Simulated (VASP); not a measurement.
# Sr3Mg (P-6m2) in VASP: further runs

The runs below take Sr3Mg through single point, with r2SCAN.

All numbers are computed with VASP 6.6.1; they aren't measurements. Logs are shortened: lines on timing, memory, paths and dates and some standing lists are left out, and cuts for length are marked.

### Step 1. The cell of the first run

Symmetry: P-6m2, No. 187, hexagonal system. Conventional cell: a = 4.208 Å, b = 4.208 Å, c = 12.373 Å, α = 90.00°, β = 90.00°, γ = 120.00°. Sr (site symmetry -6m2) has 12 Sr at 4.21 to 4.28 Å within 5.5 Å. Sr (site symmetry 3m) has 3 Mg at 3.61 Å and 9 Sr at 4.21 to 4.28 Å within 4.7 Å. Within 4.7 Å of Mg (site symmetry -6m2) lie 6 Sr at 3.61 Å and 6 Mg at 4.21 Å.

### Step 2. Single point, r2SCAN

File POSCAR:

```
Sr3Mg
1.0
    4.2078350000      0.0000000000      0.0000000000
   -2.1039175000      3.6440920049      0.0000000000
    0.0000000000      0.0000000000     12.3733480000
Sr Mg
3 1
Direct
    0.6666670000      0.3333330000      0.0000000000
    0.0000000000      0.0000000000      0.2847300000
    0.0000000000      0.0000000000      0.7152700000
    0.6666670000      0.3333330000      0.5000000000
```

File INCAR.step1:

```
PREC = Accurate ; ENCUT = 520
ISMEAR = 1 ; SIGMA = 0.05
LREAL = False ; LASPH = True
NELM = 100 ; NBANDS = 24
GGA = PE ; ALGO = Normal
EDIFF = 1E-4 ; LWAVE = True
LCHARG = False
```

File INCAR.step2:

```
PREC = Accurate ; ENCUT = 520
EDIFF = 1E-7 ; ISMEAR = 1
SIGMA = 0.05 ; LREAL = False
LASPH = True ; NELM = 100
ALGO = Normal ; ISIF = 2
LWAVE = False ; LCHARG = False
METAGGA = R2SCAN ; LMIXTAU = True
NBANDS = 24 ; ISTART = 1
```

File KPOINTS:

```
Automatic mesh
0
Gamma
  7 7 2
```

Potentials or basis: VASP PAW PBE potentials, release 64 (Sr_sv, Mg).

Command:

```sh
cat potpaw_PBE.64/Sr_sv/POTCAR potpaw_PBE.64/Mg/POTCAR > POTCAR
cp INCAR.step1 INCAR
mpirun -np 1 vasp_std > vasp.out
cp INCAR.step2 INCAR
mpirun -np 1 vasp_std > vasp.out
```

OUTCAR:

```text
PREC = Accurate
   ENCUT = 520
   EDIFF = 1E-7
   ISMEAR = 1
   LREAL = False
   LASPH = True
   NELM = 100
   ISIF = 2
   METAGGA = R2SCAN
   ISTART = 1

 ion  position               nearest neighbor table
   1  0.667  0.333  0.000-   2 4.28   3 4.28   2 4.28   3 4.28   2 4.28   3 4.28
   2  0.000  0.000  0.285-   4 3.61   4 3.61   4 3.61   1 4.28   1 4.28   1 4.28
   3  0.000  0.000  0.715-   4 3.61   4 3.61   4 3.61   1 4.28   1 4.28   1 4.28
   4  0.667  0.333  0.500-   2 3.61   3 3.61   2 3.61   3 3.61   2 3.61   3 3.61

  LATTYP: Found a hexagonal cell.
 ALAT       =     4.2078350000
 C/A-ratio  =     2.9405497126

  Lattice vectors:

 A1 = (   4.2078350000,   0.0000000000,   0.0000000000)
 A2 = (  -2.1039175000,   3.6440920049,   0.0000000000)
 A3 = (   0.0000000000,   0.0000000000,  12.3733480000)

Analysis of symmetry for initial positions (statically):
=====================================================================
 Subroutine PRICEL returns:
 Original cell was already a primitive cell.

 Routine SETGRP: Setting up the symmetry group for a
 hexagonal supercell.

 Subroutine GETGRP returns: Found 12 space group operations
 (whereof 12 operations were pure point group operations)
 out of a pool of 24 trial point group operations.

The static configuration has the point symmetry D_3h.

Analysis of symmetry for dynamics (positions and initial velocities):
=====================================================================
 Subroutine PRICEL returns:
 Original cell was already a primitive cell.

 Routine SETGRP: Setting up the symmetry group for a
 hexagonal supercell.

 Subroutine GETGRP returns: Found 12 space group operations
 (whereof 12 operations were pure point group operations)
 out of a pool of 24 trial point group operations.

The dynamic configuration has the point symmetry D_3h.

 Subroutine INISYM returns: Found 12 space group operations
 (whereof 12 operations are pure point group operations),
 and found     1 'primitive' translations

----------------------------------------------------------------------------------------

                                     Primitive cell

  volume of cell :     189.7297

  direct lattice vectors                    reciprocal lattice vectors
     4.207835000  0.000000000  0.000000000     0.237651904  0.137208391  0.000000000
    -2.103917500  3.644092005  0.000000000     0.000000000  0.274416782  0.000000000
     0.000000000  0.000000000 12.373348000     0.000000000  0.000000000  0.080818870

  length of vectors
     4.207835000  4.207835000 12.373348000     0.274416782  0.274416782  0.080818870

  position of ions in fractional coordinates (direct lattice)
     0.666667000  0.333333000  0.000000000
     0.000000000  0.000000000  0.284730000
     0.000000000  0.000000000  0.715270000
     0.666667000  0.333333000  0.500000000

  ion indices of the primitive-cell ions
   primitive index   ion index
                 1           1
                 2           2
                 3           3
                 4           4

----------------------------------------------------------------------------------------

 KPOINTS: Automatic mesh

Automatic generation of k-mesh.
 Grid dimensions read from file:
 generate k-points for:    7    7    2

 Generating k-lattice:

  Cartesian coordinates                     Fractional coordinates (reciprocal lattice)
     0.033950272  0.019601199  0.000000000     0.142857143  0.000000000  0.000000000
     0.000000000  0.039202397  0.000000000     0.000000000  0.142857143  0.000000000
     0.000000000  0.000000000  0.040409435     0.000000000  0.000000000  0.500000000

  Length of vectors
     0.039202397  0.039202397  0.040409435

  Shift w.r.t. Gamma in fractional coordinates (k-lattice)
     0.000000000  0.000000000  0.000000000

 Subroutine IBZKPT returns following result:
 ===========================================

 Found     16 irreducible k-points:

 Following reciprocal coordinates:
            Coordinates               Weight
  0.000000  0.000000  0.000000      1.000000
  0.142857  0.000000  0.000000      6.000000
  0.285714 -0.000000  0.000000      6.000000
  0.428571  0.000000  0.000000      6.000000
  0.142857  0.142857  0.000000      6.000000
  0.285714  0.142857  0.000000     12.000000
[... 8 lines left out ...]
  0.428571  0.142857  0.500000      6.000000
  0.285714  0.285714  0.500000      6.000000
   k-points           NKPTS =     16   k-points in BZ     NKDIM =     16   number of bands    NBANDS=     24
   number of dos      NEDOS =    301   number of ions     NIONS =      4
   total plane-waves  NPLWV =  98304
   dimension x,y,z NGX =    32 NGY =   32 NGZ =   96
   dimension x,y,z NGXF=    64 NGYF=   64 NGZF=  192
   ions per type =               3   1
   NGX,Y,Z   is equivalent  to a cutoff of  12.64, 12.64, 12.90 a.u.
   NGXF,Y,Z  is equivalent  to a cutoff of  25.29, 25.29, 25.80 a.u.
 SYSTEM =  unknown system
   PREC   = accura    normal or accurate (medium, high low for compatibility)
   ISTART =      1    job   : 0-new  1-cont  2-samecut
   ICHARG =      0    charge: 1-file 2-atom 10-const
   ISPIN  =      1    spin polarized calculation?
   LNONCOLLINEAR =      F non collinear calculations
   LSORBIT =      F    spin-orbit coupling
   LASPH  =      T    aspherical Exc in radial PAW
   ENCUT  =  520.0 eV  38.22 Ry    6.18 a.u.   7.82  7.82 23.01*2*pi/ulx,y,z
   NELM   =    100;   NELMIN=  2; NELMDL=  0     # of ELM steps
   EDIFF  = 0.1E-06   stopping-criterion for ELM
   LREAL  =      F    real-space projection
   EDIFFG = 0.1E-05   stopping-criterion for IOM
   NSW    =      0    number of steps for IOM
   IBRION =     -1    ionic relax: 0-MD 1-quasi-New 2-CG
   NFREE  =      0    steps in history (QN), initial steepest desc. (CG)
   ISIF   =      2    stress and relaxation
   ISYM   =      2    0-nonsym 1-usesym 2-fastsym
   POTIM  = 0.5000    time-step for ionic-motion
   TEBEG  =    0.0;   TEEND  =   0.0 temperature during run
   PSTRESS=    0.0 pullay stress
   NELECT =      32.0000    total number of electrons
   NUPDOWN=      -1.0000    fix difference up-down
   EMIN   =  10.00;   EMAX   =-10.00  energy-range for DOS
   EFERMI =   0.00;   METHOD = LEGACY
   ISMEAR =     1;   SIGMA  =   0.05  broadening in eV -4-tet -1-fermi 0-gaus
   EFERMI_NEDOS =   21; number of points for ismear=-14 and -15
   IALGO  =     38    algorithm
   IMIX   =      4    mixing-type and parameters
     AMIX     =   0.40;   BMIX     =  1.00
     AMIX_MAG =   1.60;   BMIX_MAG =  1.00
  volume/ion in A,a.u.               =      47.43       320.09
  Fermi-wavevector in a.u.,A,eV,Ry     =   0.904509  1.709275 11.131432  0.818137
  Thomas-Fermi vector in A             =   2.027965
   LORBIT       =      0    0 simple, 1 ext, 2 COOP (PROOUT), +10 PAW based schemes
   METAGGA = R2SCAN    functional components
   LHFCALC =     F    Hartree Fock is set to
   AEXX    =    0.0000 exact exchange contribution
   IVDW    =     0    specifies the selected vdW correction
   LEPSILON=     F    determine dielectric tensor
   LRPA    =     F    only Hartree local field effects (RPA)
 non-spin polarized calculation
 Methfessel and Paxton  Order N= 1 SIGMA  =   0.05
  energy-cutoff  :      520.00
  volume of cell :      189.73
 maximum number of plane-waves:      5128
 NGX is ok and might be reduce to    32
   NGX = 15   NGY = 15   NGZ = 47

 number of electron      32.0000000 magnetization

 Free energy of the ion-electron system (eV)
  ---------------------------------------------------
  ext. energy  EPLUGINS =         0.00000000
  ---------------------------------------------------
  free energy    TOTEN  =       -49.04655272 eV

  energy without entropy =      -49.04489899  energy(sigma->0) =      -49.04600147

 E-fermi :   1.6994     XC(G=0):  -7.9305

 val. band max:        1.6720241539   @ k =   0.2857   0.1429   0.0000
 cond. band min:       1.7053775737   @ k =   0.2857   0.2857   0.0000
 fundamental gap:      0.0333534198
 Fermi energy:         1.6993539148

 k-point     1 :       0.0000    0.0000    0.0000
  band No.  band energies     occupation
      1     -36.3759      2.00000
      2     -36.1810      2.00000
      3     -36.1810      2.00000
      4     -17.7699      2.00000
      5     -17.6523      2.00000
      6     -17.6523      2.00000
[... 16 lines left out ...]
     23       4.4558      0.00000
     24       4.5693      0.00000

 k-point     2 :       0.1429    0.0000    0.0000
  band No.  band energies     occupation
      1     -36.3736      2.00000
      2     -36.1787      2.00000
      3     -36.1787      2.00000
      4     -17.7618      2.00000
      5     -17.6896      2.00000
      6     -17.6605      2.00000
[... 16 lines left out ...]
     23       4.4814      0.00000
     24       4.6872      0.00000

 k-point     3 :       0.2857   -0.0000    0.0000
  band No.  band energies     occupation
      1     -36.3683      2.00000
      2     -36.1735      2.00000
      3     -36.1734      2.00000
      4     -17.7683      2.00000
      5     -17.7450      2.00000
      6     -17.6789      2.00000
[... 16 lines left out ...]
     23       4.6223      0.00000
     24       4.7650      0.00000
[... 298 lines left out ...]
 k-point    15 :       0.4286    0.1429    0.5000
  band No.  band energies     occupation
      1     -36.3629      2.00000
      2     -36.1682      2.00000
      3     -36.1681      2.00000
      4     -17.8264      2.00000
      5     -17.7318      2.00000
      6     -17.7185      2.00000
[... 16 lines left out ...]
     23       3.6023      0.00000
     24       4.6597      0.00000

 k-point    16 :       0.2857    0.2857    0.5000
  band No.  band energies     occupation
      1     -36.3624      2.00000
      2     -36.1676      2.00000
      3     -36.1675      2.00000
      4     -17.8017      2.00000
      5     -17.7537      2.00000
      6     -17.7274      2.00000
[... 16 lines left out ...]
     23       3.1191      0.00000
     24       4.4525      0.00000

------------------------ aborting loop because EDIFF is reached ----------------------------------------

  FORCE on cell =-STRESS in cart. coord.  units (eV):
  Direction    XX          YY          ZZ          XY          YZ          ZX
  --------------------------------------------------------------------------------------
  -------------------------------------------------------------------------------------
  Total        0.7150081      0.7150081     -0.1521248      0.0000000      0.0000000     -0.0000000
  in kB        6.0379051      6.0379051     -1.2846223      0.0000000      0.0000000     -0.0000000
  external PRESSURE =       3.5970626 kB  Pullay stress =       0.0000000 kB

 VOLUME and BASIS-vectors are now :
 -----------------------------------------------------------------------------
  energy-cutoff  :      520.00
  volume of cell :      189.73
      direct lattice vectors                 reciprocal lattice vectors
     4.207835000  0.000000000  0.000000000     0.237651904  0.137208391  0.000000000
    -2.103917500  3.644092005  0.000000000     0.000000000  0.274416782  0.000000000
     0.000000000  0.000000000 12.373348000     0.000000000  0.000000000  0.080818870

 POSITION                                       TOTAL-FORCE (eV/Angst)
 -----------------------------------------------------------------------------------
      2.10392      1.21470      0.00000         0.000000      0.000000      0.000000
      0.00000      0.00000      3.52306        -0.000000      0.000000      0.020594
      0.00000      0.00000      8.85028        -0.000000      0.000000     -0.020594
      2.10392      1.21470      6.18667        -0.000000      0.000000      0.000000
 -----------------------------------------------------------------------------------
    total drift:                               -0.001625      0.000938      0.000000

  FREE ENERGIE OF THE ION-ELECTRON SYSTEM (eV)
  ---------------------------------------------------
  free  energy   TOTEN  =       -49.0465527160 eV

  energy  without entropy=      -49.0448989913  energy(sigma->0) =      -49.04600147
```

Run time: 7.4 min. Hardware: 1 thread of AMD EPYC 7R43 (Zen 3), shared host; peak memory 0.33 GiB.

Results:

```
Free energy            : -49.0466 eV
Pressure               : 0.4 GPa
Largest force          : 0.021 eV/Å
Band gap on the k mesh : zero (band 16 reaches 1.79 eV, above the bottom of band 17 at 1.57 eV)
```

Forces on the atoms (eV/Å):
```
Sr   0.000  0.000  0.000
Sr   0.000  0.000  0.021
Sr   0.000  0.000 -0.021
Mg   0.000  0.000  0.000
```

Levels at points of the mesh, in eV from the Fermi level:
```csv
k point,band 14,band 15,band 16,band 17,band 18,band 19
"(0.00, 0.00, 0.00)",-3.18,-2.92,-0.74,0.11,1.96,2.29
"(0.00, 0.00, 0.50)",-3.68,-1.92,-1.66,0.92,1.13,2.60
```

Caveat: the PAW data sets were made with another functional, which shifts forces and pressure a little.

(Continued in part 2 of 2.)
